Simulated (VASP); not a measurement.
# AlOs (Pm-3m) in VASP: a series of runs, part 2 of 2

VASP 6.6.1. Earlier steps stand in the parts before.

### 3 Relaxation of cell and atoms, PBEsol

This run uses another cell than the first one, of 13.47 Å³/atom.

INCAR

```
SYSTEM = AlOs
PREC     = Accurate       ! precision mode
ENCUT    = 600            ! plane-wave cutoff, eV
EDIFF    = 1E-7           ! SCF threshold, eV
ISMEAR   = -1             ! smearing method
SIGMA    = 0.08           ! smearing width, eV
LREAL    = .False.        ! projectors in reciprocal space
LASPH    = .True.         ! aspherical terms in the spheres
NELM     = 80             ! most SCF steps
ALGO     = Normal         ! electronic algorithm
ISIF     = 3              ! what is computed and relaxed
LWAVE    = .False.        ! write WAVECAR
LCHARG   = .False.        ! write CHGCAR
GGA      = PS             ! functional
IBRION   = 2              ! ionic algorithm
NSW      = 100            ! ionic steps
EDIFFG   = -0.002         ! ionic threshold
```

KPOINTS

```
Automatic mesh
0
Gamma
  16 16 16
  0 0 0
```

POSCAR

```
AlOs
1.0
    2.9979119800      0.0000000000      0.0000000000
    0.0000000000      2.9979119800      0.0000000000
    0.0000000000      0.0000000000      2.9979119800
Al Os
1 1
Direct
    0.0000000000      0.0000000000      0.0000000000
    0.5000000000      0.5000000000      0.5000000000
```

Potentials or basis: VASP PAW PBE potentials, release 64 (Al, Os).

Launch:

```sh
> cat potpaw_PBE.64/Al/POTCAR potpaw_PBE.64/Os/POTCAR > POTCAR
> mpirun -np 1 vasp_std > vasp.out
```

OUTCAR:

```text
SYSTEM = AlOs
   PREC = Accurate
   ENCUT = 600
   EDIFF = 1E-7
   ISMEAR = -1
   LREAL = .False.
   LASPH = .True.
   NELM = 80
   ISIF = 3
   GGA = PS
   IBRION = 2
   NSW = 100
   EDIFFG = -0.002

 ion  position               nearest neighbor table
   1  0.000  0.000  0.000-   2 2.60   2 2.60   2 2.60   2 2.60   2 2.60   2 2.60   2 2.60   2 2.60

   2  0.500  0.500  0.500-   1 2.60   1 2.60   1 2.60   1 2.60   1 2.60   1 2.60   1 2.60   1 2.60

  LATTYP: Found a simple cubic cell.
 ALAT       =     2.9979119800

  Lattice vectors:

 A1 = (   2.9979119800,   0.0000000000,   0.0000000000)
 A2 = (   0.0000000000,   2.9979119800,   0.0000000000)
 A3 = (   0.0000000000,   0.0000000000,   2.9979119800)

Analysis of symmetry for initial positions (statically):
=====================================================================
 Subroutine PRICEL returns:
 Original cell was already a primitive cell.

 Routine SETGRP: Setting up the symmetry group for a
 simple cubic supercell.

 Subroutine GETGRP returns: Found 48 space group operations
 (whereof 48 operations were pure point group operations)
 out of a pool of 48 trial point group operations.

The static configuration has the point symmetry O_h .

Analysis of symmetry for dynamics (positions and initial velocities):
=====================================================================
 Subroutine PRICEL returns:
 Original cell was already a primitive cell.

 Routine SETGRP: Setting up the symmetry group for a
 simple cubic supercell.

 Subroutine GETGRP returns: Found 48 space group operations
 (whereof 48 operations were pure point group operations)
 out of a pool of 48 trial point group operations.

The dynamic configuration has the point symmetry O_h .

 Subroutine INISYM returns: Found 48 space group operations
 (whereof 48 operations are pure point group operations),
 and found     1 'primitive' translations

----------------------------------------------------------------------------------------

                                     Primitive cell

  volume of cell :      26.9437

  direct lattice vectors                    reciprocal lattice vectors
     2.997911980  0.000000000  0.000000000     0.333565497  0.000000000  0.000000000
     0.000000000  2.997911980  0.000000000     0.000000000  0.333565497  0.000000000
     0.000000000  0.000000000  2.997911980     0.000000000  0.000000000  0.333565497

  length of vectors
     2.997911980  2.997911980  2.997911980     0.333565497  0.333565497  0.333565497

  position of ions in fractional coordinates (direct lattice)
     0.000000000  0.000000000  0.000000000
     0.500000000  0.500000000  0.500000000

  ion indices of the primitive-cell ions
   primitive index   ion index
                 1           1
                 2           2

----------------------------------------------------------------------------------------

 KPOINTS: Automatic mesh

Automatic generation of k-mesh.
 Grid dimensions read from file:
 generate k-points for:   16   16   16

 Generating k-lattice:

  Cartesian coordinates                     Fractional coordinates (reciprocal lattice)
     0.020847844  0.000000000  0.000000000     0.062500000  0.000000000  0.000000000
[... 49 lines left out ...]
 SYSTEM =  AlOs
   PREC   = accura    normal or accurate (medium, high low for compatibility)
   ISTART =      0    job   : 0-new  1-cont  2-samecut
   ICHARG =      2    charge: 1-file 2-atom 10-const
   ISPIN  =      1    spin polarized calculation?
   LNONCOLLINEAR =      F non collinear calculations
   LSORBIT =      F    spin-orbit coupling
   LASPH  =      T    aspherical Exc in radial PAW
   ENCUT  =  600.0 eV  44.10 Ry    6.64 a.u.   5.99  5.99  5.99*2*pi/ulx,y,z
   NELM   =     80;   NELMIN=  2; NELMDL= -5     # of ELM steps
   EDIFF  = 0.1E-06   stopping-criterion for ELM
   LREAL  =      F    real-space projection
   EDIFFG = -.2E-02   stopping-criterion for IOM
   NSW    =    100    number of steps for IOM
   IBRION =      2    ionic relax: 0-MD 1-quasi-New 2-CG
   NFREE  =      1    steps in history (QN), initial steepest desc. (CG)
   ISIF   =      3    stress and relaxation
   ISYM   =      2    0-nonsym 1-usesym 2-fastsym
   POTIM  = 0.5000    time-step for ionic-motion
   TEBEG  =    0.0;   TEEND  =   0.0 temperature during run
   PSTRESS=    0.0 pullay stress
   NELECT =      11.0000    total number of electrons
   NUPDOWN=      -1.0000    fix difference up-down
   EMIN   =  10.00;   EMAX   =-10.00  energy-range for DOS
   EFERMI =   0.00;   METHOD = LEGACY
   ISMEAR =    -1;   SIGMA  =   0.08  broadening in eV -4-tet -1-fermi 0-gaus
   EFERMI_NEDOS =   21; number of points for ismear=-14 and -15
   IALGO  =     38    algorithm
   IMIX   =      4    mixing-type and parameters
     AMIX     =   0.40;   BMIX     =  1.00
     AMIX_MAG =   1.60;   BMIX_MAG =  1.00
  volume/ion in A,a.u.               =      13.47        90.91
  Fermi-wavevector in a.u.,A,eV,Ry     =   1.214470  2.295016 20.067747  1.474938
  Thomas-Fermi vector in A             =   2.349889
   LORBIT       =      0    0 simple, 1 ext, 2 COOP (PROOUT), +10 PAW based schemes
   GGA     = PS    functional components
   LHFCALC =     F    Hartree Fock is set to
   AEXX    =    0.0000 exact exchange contribution
   IVDW    =     0    specifies the selected vdW correction
   LEPSILON=     F    determine dielectric tensor
   LRPA    =     F    only Hartree local field effects (RPA)
 conjugate gradient relaxation of ions
 non-spin polarized calculation
  energy-cutoff  :      600.00
  volume of cell :       26.94
 maximum number of plane-waves:       919
 NGX is ok and might be reduce to    24
   NGX = 11   NGY = 11   NGZ = 11

--------------------------------------- Ionic step        1  -------------------------------------------

 number of electron      11.0000001 magnetization

 Free energy of the ion-electron system (eV)
  ---------------------------------------------------
  ext. energy  EPLUGINS =         0.00000000
  ---------------------------------------------------
  free energy    TOTEN  =       -17.09194332 eV

  energy without entropy =      -17.06304730  energy(sigma->0) =      -17.07749531

------------------------ aborting loop because EDIFF is reached ----------------------------------------

  FORCE on cell =-STRESS in cart. coord.  units (eV):
  Direction    XX          YY          ZZ          XY          YZ          ZX
  --------------------------------------------------------------------------------------
  -------------------------------------------------------------------------------------
  Total       -0.1043176     -0.1043176     -0.1043176      0.0000000      0.0000000     -0.0000000
  in kB       -6.2031421     -6.2031421     -6.2031421      0.0000000      0.0000000     -0.0000000
  external PRESSURE =      -6.2031421 kB  Pullay stress =       0.0000000 kB
[... 59 lines left out ...]
--------------------------------------- Ionic step        3  -------------------------------------------

 number of electron      11.0000001 magnetization

 Free energy of the ion-electron system (eV)
  ---------------------------------------------------
  ext. energy  EPLUGINS =         0.00000000
  ---------------------------------------------------
  free energy    TOTEN  =       -17.09207507 eV

  energy without entropy =      -17.06328679  energy(sigma->0) =      -17.07768093

 E-fermi :   8.9343     XC(G=0): -12.7263

 val. band max:        8.9293781045   @ k =   0.3750   0.3750   0.3125
 cond. band min:       8.9399080631   @ k =   0.5000   0.4375   0.1250
 fundamental gap:      0.0105299585
 Fermi energy:         8.9342524973

 k-point     1 :       0.0000    0.0000    0.0000
  band No.  band energies     occupation
      1      -2.0309      2.00000
      2       4.7177      2.00000
      3       4.7177      2.00000
      4       9.3455      0.01164
      5       9.3455      0.01164
      6       9.3455      0.01163
      7      14.5515      0.00000
      8      14.5515      0.00000
      9      14.5515      0.00000
[... 265 lines left out ...]
 k-point    24 :       0.5000    0.1250    0.0000
  band No.  band energies     occupation
      1       2.0352      2.00000
      2       2.8946      2.00000
      3       5.8151      2.00000
      4       7.0005      2.00000
      5       7.1549      2.00000
      6       9.2945      0.02192
      7      11.5275      0.00000
      8      16.4287      0.00000
      9      17.8167      0.00000

 [... further k-points ...]

------------------------ aborting loop because EDIFF is reached ----------------------------------------

  FORCE on cell =-STRESS in cart. coord.  units (eV):
  Direction    XX          YY          ZZ          XY          YZ          ZX
  --------------------------------------------------------------------------------------
  -------------------------------------------------------------------------------------
  Total        0.0021517      0.0021517      0.0021517      0.0000000      0.0000000     -0.0000000
  in kB        0.1282661      0.1282661      0.1282661      0.0000000      0.0000000     -0.0000000
  external PRESSURE =       0.1282661 kB  Pullay stress =       0.0000000 kB
[... 17 lines left out ...]
  FREE ENERGIE OF THE ION-ELECTRON SYSTEM (eV)
  ---------------------------------------------------
  free  energy   TOTEN  =       -17.0920750729 eV

  energy  without entropy=      -17.0632867941  energy(sigma->0) =      -17.07768093

 reached required accuracy - stopping structural energy minimisation
```

Run time: 38 s. Hardware: 1 thread of AMD EPYC 9R45 (Zen 5), shared host; peak memory 0.17 GiB.

Results:

```
Free energy                           : -17.0921 eV
Relaxed volume                        : 13.44 Å³/atom
Relaxed cell                          : a = 2.995 Å, b = 2.995 Å, c = 2.995 Å, α = 90.00°, β = 90.00°, γ = 90.00°
Space group after relaxing (to 0.1 Å) : Pm-3m (No. 221)
Energy gained by relaxing             : 0.1 meV/atom
Ionic steps                           : 3
Pressure after relaxing               : 0.0 GPa
Band gap on the k mesh                : zero (an odd number of electrons rules out a gap without spin polarisation)
```

The path:
```tsv
step	energy change (eV)	largest force (eV/Å)	pressure (GPa)	volume (Å³)
1	0.0000	0.0000	-0.62	26.94
2	0.0004	0.0000	1.32	26.74
3	-0.0001	0.0000	0.01	26.88
```

Final structure:
```
Al Os
1.0
     2.99542    0.00000    0.00000
     0.00000    2.99542    0.00000
     0.00000    0.00000    2.99542
Al Os
1 1
Direct
  0.00000 0.00000 0.00000
  0.50000 0.50000 0.50000
```

Caveat: the PAW data sets were made with another functional, which shifts forces and pressure a little; spin-orbit coupling is left out, which moves the levels of the heavy elements.

### 4 Single point, PBEsol

This run uses another cell than the first one, of 12.71 Å³/atom.

INCAR

```
  ALGO = Normal
  EDIFF = 1E-6
  ENCUT = 560
  GGA = PS
  GGA_COMPAT = F
  ISIF = 2
  ISMEAR = -1
  LASPH = T
  LCHARG = F
  LREAL = F
  LWAVE = F
  NBANDS = 16
  NELM = 120
  PREC = Accurate
  SIGMA = 0.08
```

KPOINTS

```
k-points
0
Gamma
  16 16 16
```

POSCAR

```
AlOs
1.0
    2.9406398819      0.0000000000      0.0000000000
    0.0000000000      2.9406398819      0.0000000000
    0.0000000000      0.0000000000      2.9406398819
Al Os
1 1
Direct
    0.0000000000      0.0000000000      0.0000000000
    0.5000000000      0.5000000000      0.5000000000
```

Potentials or basis: VASP PAW PBE potentials, release 64 (Al, Os_sv_GW).

Launch:

```sh
> cat potpaw_PBE.64/Al/POTCAR potpaw_PBE.64/Os_sv_GW/POTCAR > POTCAR
> mpirun -np 1 vasp_std > vasp.out
```

It took 36 s on 1 thread of AMD EPYC 7R13 (Zen 3), shared host; peak memory 0.18 GiB.

The run converged. Its results:

```yaml
Free_energy: -18.1259 eV
Pressure: 14.2 GPa
Band_gap_on_the_k_mesh: zero (an odd number of electrons rules out a gap without spin polarisation)
```

Levels at points of the mesh, in eV from the Fermi level:
```tsv
k point	band 8	band 9	band 10	band 11	band 12	band 13
(0.00, 0.00, 0.00)	0.45	0.45	0.45	5.80	5.80	5.80
(0.50, 0.00, 0.00)	-1.99	-1.99	0.83	2.84	6.83	10.69
(0.50, 0.50, 0.00)	-1.93	-1.44	-1.44	2.38	4.83	8.01
(0.50, 0.50, 0.50)	2.47	2.53	2.53	3.62	3.62	3.62
```

Caveat: the cell stands under pressure; the PAW data sets were made with another functional, which shifts forces and pressure a little; spin-orbit coupling is left out, which moves the levels of the heavy elements.

### 5 Overview

| task | potentials or basis | cell | cutoff (eV) | gap on the mesh (eV) | pressure (GPa) |
| --- | --- | --- | --- | --- | --- |
| relaxation of cell and atoms | VASP PAW PBE potentials, release 64 (Al, Os) | relaxed to 15 GPa from a = 2.993 Å, 2 atoms | 600 | none | 15.0 |
| relaxation of cell and atoms | VASP PAW PBE potentials, release 64 (Al, Os) | relaxed from a = 2.998 Å, 2 atoms | 600 | none | 0.0 |
| single point | VASP PAW PBE potentials, release 64 (Al, Os_sv_GW) | a = 2.941 Å, 2 atoms | 560 | none | 14.2 |

Alike in all rows: level PBEsol; no spin polarisation; k mesh 16 × 16 × 16; smearing fermi-dirac 0.08 eV.

Caveats: the PAW data sets were made with another functional, which shifts forces and pressure a little; spin-orbit coupling is left out, which moves the levels of the heavy elements; the cell is relaxed towards a set pressure, so the run minimises the enthalpy, not the energy (at least some runs); the cell stands under pressure (at least some runs).

Absolute energies hang on the potentials; compare differences alone.

The gap in the log of VASP goes by the Fermi energy; the results here count the filled bands.